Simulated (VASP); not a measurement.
# ScF3 (Pm-3m) in VASP: single point with LDA

Aim: the single point of ScF3 with LDA.

Everything below comes from runs of VASP 6.6.1. Logs are shortened: lines on timing, memory, paths and dates and some standing lists are left out, and cuts for length are marked.

**1. The crystal as given**

The structure is cubic, space group Pm-3m (No. 221). The conventional cell has a = 3.973 Å, b = 3.973 Å, c = 3.973 Å, α = 90.00°, β = 90.00°, γ = 90.00°. Around Sc (site symmetry m-3m) lie 6 F at 1.99 Å. Around F (site symmetry 4/mmm) lie 2 Sc at 1.99 Å.

**2. Single point, LDA**

The input, INCAR:

```
SYSTEM = ScF3
ALGO = Normal
EDIFF = 1E-7
ENCUT = 520
ISIF = 2
ISMEAR = 0
LASPH = .True.
LCHARG = .False.
LREAL = .False.
LWAVE = .False.
NBANDS = 24
NELM = 100
PREC = Accurate
SIGMA = 0.01
```

The input, KPOINTS:

```
k-points
0
Gamma
  6 6 6
  0 0 0
```

The input, POSCAR:

```
ScF3
1.0
    3.9728937074      0.0000000000      0.0000000000
    0.0000000000      3.9728937074      0.0000000000
    0.0000000000      0.0000000000      3.9728937074
Sc F
1 3
Direct
    0.0000000000      0.0000000000      0.0000000000
    0.5000000000      0.0000000000      0.0000000000
    0.0000000000      0.5000000000      0.0000000000
    0.0000000000      0.0000000000      0.5000000000
```

Potentials or basis: VASP PAW LDA potentials, release 64 (Sc_sv, F).

Started as:

```sh
cat potpaw_LDA.64/Sc_sv/POTCAR potpaw_LDA.64/F/POTCAR > POTCAR
mpirun -np 1 vasp_std > vasp.out
```

OUTCAR:

```text
SYSTEM = ScF3
   EDIFF = 1E-7
   ENCUT = 520
   ISIF = 2
   ISMEAR = 0
   LASPH = .True.
   LREAL = .False.
   NELM = 100
   PREC = Accurate

 ion  position               nearest neighbor table
   1  0.000  0.000  0.000-   2 1.99   3 1.99   4 1.99   4 1.99   3 1.99   2 1.99
   2  0.500  0.000  0.000-   1 1.99   1 1.99
   3  0.000  0.500  0.000-   1 1.99   1 1.99
   4  0.000  0.000  0.500-   1 1.99   1 1.99

  LATTYP: Found a simple cubic cell.
 ALAT       =     3.9728937074

  Lattice vectors:

 A1 = (   3.9728937074,   0.0000000000,   0.0000000000)
 A2 = (   0.0000000000,   3.9728937074,   0.0000000000)
 A3 = (   0.0000000000,   0.0000000000,   3.9728937074)

Analysis of symmetry for initial positions (statically):
=====================================================================
 Subroutine PRICEL returns:
 Original cell was already a primitive cell.

 Routine SETGRP: Setting up the symmetry group for a
 simple cubic supercell.

 Subroutine GETGRP returns: Found 48 space group operations
 (whereof 48 operations were pure point group operations)
 out of a pool of 48 trial point group operations.

The static configuration has the point symmetry O_h .

Analysis of symmetry for dynamics (positions and initial velocities):
=====================================================================
 Subroutine PRICEL returns:
 Original cell was already a primitive cell.

 Routine SETGRP: Setting up the symmetry group for a
 simple cubic supercell.

 Subroutine GETGRP returns: Found 48 space group operations
 (whereof 48 operations were pure point group operations)
 out of a pool of 48 trial point group operations.

The dynamic configuration has the point symmetry O_h .

 Subroutine INISYM returns: Found 48 space group operations
 (whereof 48 operations are pure point group operations),
 and found     1 'primitive' translations

----------------------------------------------------------------------------------------

                                     Primitive cell

  volume of cell :      62.7077

  direct lattice vectors                    reciprocal lattice vectors
     3.972893707  0.000000000  0.000000000     0.251705702  0.000000000  0.000000000
     0.000000000  3.972893707  0.000000000     0.000000000  0.251705702  0.000000000
     0.000000000  0.000000000  3.972893707     0.000000000  0.000000000  0.251705702

  length of vectors
     3.972893707  3.972893707  3.972893707     0.251705702  0.251705702  0.251705702
[... 80 lines left out ...]
   EDIFF  = 0.1E-06   stopping-criterion for ELM
   LREAL  =      F    real-space projection
   EDIFFG = 0.1E-05   stopping-criterion for IOM
   NSW    =      0    number of steps for IOM
   IBRION =     -1    ionic relax: 0-MD 1-quasi-New 2-CG
   NFREE  =      0    steps in history (QN), initial steepest desc. (CG)
   ISIF   =      2    stress and relaxation
   ISYM   =      2    0-nonsym 1-usesym 2-fastsym
   POTIM  = 0.5000    time-step for ionic-motion
   TEBEG  =    0.0;   TEEND  =   0.0 temperature during run
   PSTRESS=    0.0 pullay stress
   NELECT =      32.0000    total number of electrons
   NUPDOWN=      -1.0000    fix difference up-down
   EMIN   =  10.00;   EMAX   =-10.00  energy-range for DOS
   EFERMI =   0.00;   METHOD = LEGACY
   ISMEAR =     0;   SIGMA  =   0.01  broadening in eV -4-tet -1-fermi 0-gaus
   EFERMI_NEDOS =   21; number of points for ismear=-14 and -15
   IALGO  =     38    algorithm
   IMIX   =      4    mixing-type and parameters
     AMIX     =   0.40;   BMIX     =  1.00
     AMIX_MAG =   1.60;   BMIX_MAG =  1.00
  volume/ion in A,a.u.               =      15.68       105.79
  Fermi-wavevector in a.u.,A,eV,Ry     =   1.308231  2.472199 23.285952  1.711469
  Thomas-Fermi vector in A             =   2.438912
   LORBIT       =      0    0 simple, 1 ext, 2 COOP (PROOUT), +10 PAW based schemes
   GGA     = CA    functional components
   LHFCALC =     F    Hartree Fock is set to
   AEXX    =    0.0000 exact exchange contribution
   IVDW    =     0    specifies the selected vdW correction
   LEPSILON=     F    determine dielectric tensor
   LRPA    =     F    only Hartree local field effects (RPA)
 non-spin polarized calculation
 Gauss-broadening in eV      SIGMA  =   0.01
  energy-cutoff  :      520.00
  volume of cell :       62.71
 maximum number of plane-waves:      1743
 NGX is ok and might be reduce to    30
   NGX = 15   NGY = 15   NGZ = 15

 number of electron      31.9999968 magnetization

 Free energy of the ion-electron system (eV)
  ---------------------------------------------------
  ext. energy  EPLUGINS =         0.00000000
  ---------------------------------------------------
  free energy    TOTEN  =       -29.58525467 eV

  energy without entropy =      -29.58525467  energy(sigma->0) =      -29.58525467

 E-fermi :  -3.6378     XC(G=0):  -9.0063

 val. band max:       -3.7250999963   @ k =   0.5000   0.5000   0.5000
 cond. band min:       2.6087154782   @ k =   0.0000   0.0000   0.0000
 fundamental gap:      6.3338154745
 Fermi energy:        -3.6377668407

 k-point     1 :       0.0000    0.0000    0.0000
  band No.  band energies     occupation
      1     -48.8023      2.00000
      2     -27.8699      2.00000
      3     -27.8699      2.00000
      4     -27.8699      2.00000
      5     -23.4427      2.00000
      6     -23.1568      2.00000
[... 529 lines left out ...]
     23      11.4758      0.00000
     24      11.4764      0.00000

------------------------ aborting loop because EDIFF is reached ----------------------------------------

  FORCE on cell =-STRESS in cart. coord.  units (eV):
  Direction    XX          YY          ZZ          XY          YZ          ZX
  --------------------------------------------------------------------------------------
  -------------------------------------------------------------------------------------
  Total        0.2997218      0.2997218      0.2997218     -0.0000000     -0.0000000     -0.0000000
  in kB        7.6578718      7.6578718      7.6578718     -0.0000000     -0.0000000     -0.0000000
  external PRESSURE =       7.6578718 kB  Pullay stress =       0.0000000 kB

 VOLUME and BASIS-vectors are now :
 -----------------------------------------------------------------------------
  energy-cutoff  :      520.00
  volume of cell :       62.71
      direct lattice vectors                 reciprocal lattice vectors
     3.972893707  0.000000000  0.000000000     0.251705702  0.000000000  0.000000000
     0.000000000  3.972893707  0.000000000     0.000000000  0.251705702  0.000000000
     0.000000000  0.000000000  3.972893707     0.000000000  0.000000000  0.251705702

 POSITION                                       TOTAL-FORCE (eV/Angst)
 -----------------------------------------------------------------------------------
      0.00000      0.00000      0.00000         0.000000      0.000000      0.000000
      1.98645      0.00000      0.00000         0.000000      0.000000      0.000000
      0.00000      1.98645      0.00000         0.000000      0.000000      0.000000
      0.00000      0.00000      1.98645         0.000000      0.000000      0.000000
 -----------------------------------------------------------------------------------
    total drift:                                0.000000      0.000000      0.000000

  FREE ENERGIE OF THE ION-ELECTRON SYSTEM (eV)
  ---------------------------------------------------
  free  energy   TOTEN  =       -29.5852546668 eV

  energy  without entropy=      -29.5852546668  energy(sigma->0) =      -29.58525467
```

OSZICAR:

```text
N       E                     dE             d eps       ncg     rms          rms(c)
DAV:   1     0.393772212689E+03    0.39377E+03   -0.15161E+04   968   0.138E+03
DAV:   2    -0.102551061569E+00   -0.39387E+03   -0.36916E+03  1248   0.434E+02
DAV:   3    -0.332696423305E+02   -0.33167E+02   -0.32842E+02  1400   0.149E+02
DAV:   4    -0.339406694341E+02   -0.67103E+00   -0.67060E+00  1104   0.200E+01
DAV:   5    -0.339625478036E+02   -0.21878E-01   -0.21878E-01  1360   0.345E+00    0.171E+01
DAV:   6    -0.297402134527E+02    0.42223E+01   -0.12032E+01  1424   0.478E+01    0.787E+00
DAV:   7    -0.296448340115E+02    0.95379E-01   -0.78594E-01  1184   0.638E+00    0.452E+00
DAV:   8    -0.295934710853E+02    0.51363E-01   -0.24847E-01  1448   0.526E+00    0.810E-01
DAV:   9    -0.295966099754E+02   -0.31389E-02   -0.17257E-01  1272   0.294E+00    0.108E+00
DAV:  10    -0.295853385475E+02    0.11271E-01   -0.60157E-02  1360   0.211E+00    0.130E-01
DAV:  11    -0.295853272599E+02    0.11288E-04   -0.25542E-03  1336   0.737E-01    0.914E-02
DAV:  12    -0.295852532192E+02    0.74041E-04   -0.28950E-04  1304   0.310E-01    0.123E-02
DAV:  13    -0.295852596466E+02   -0.64275E-05   -0.24227E-05  1296   0.411E-02    0.172E-02
DAV:  14    -0.295852547974E+02    0.48493E-05   -0.25381E-05  1408   0.576E-02    0.331E-03
DAV:  15    -0.295852546808E+02    0.11661E-06   -0.13279E-06  1408   0.161E-02    0.107E-03
DAV:  16    -0.295852546668E+02    0.13940E-07   -0.25807E-08   632   0.242E-03
   1 F= -.29585255E+02 E0= -.29585255E+02  d E =-.702074E-37
```

Run time: 16 s. Hardware: 1 thread of Intel Xeon Platinum 8559C (Emerald Rapids), shared host; peak memory 0.16 GiB.

What came out:

```yaml
Free_energy: -29.5853 eV
Pressure: 0.8 GPa
Band_gap_on_the_k_mesh: 6.33 eV, indirect (least direct gap 6.87 eV)
```

Levels at points of the mesh, in eV from the valence-band top:
| k point | band 14 | band 15 | band 16 | band 17 | band 18 | band 19 |
| --- | --- | --- | --- | --- | --- | --- |
| (0.00, 0.00, 0.00) | -0.53 | -0.53 | -0.53 | 6.33 | 6.33 | 6.33 |
| (0.50, 0.00, 0.00) | -0.75 | -0.55 | -0.55 | 6.38 | 7.31 | 7.31 |
| (0.50, 0.50, 0.00) | -1.01 | -1.01 | -0.01 | 7.36 | 7.36 | 8.04 |
| (0.50, 0.50, 0.50) | 0.00 | 0.00 | 0.00 | 8.09 | 8.09 | 8.09 |
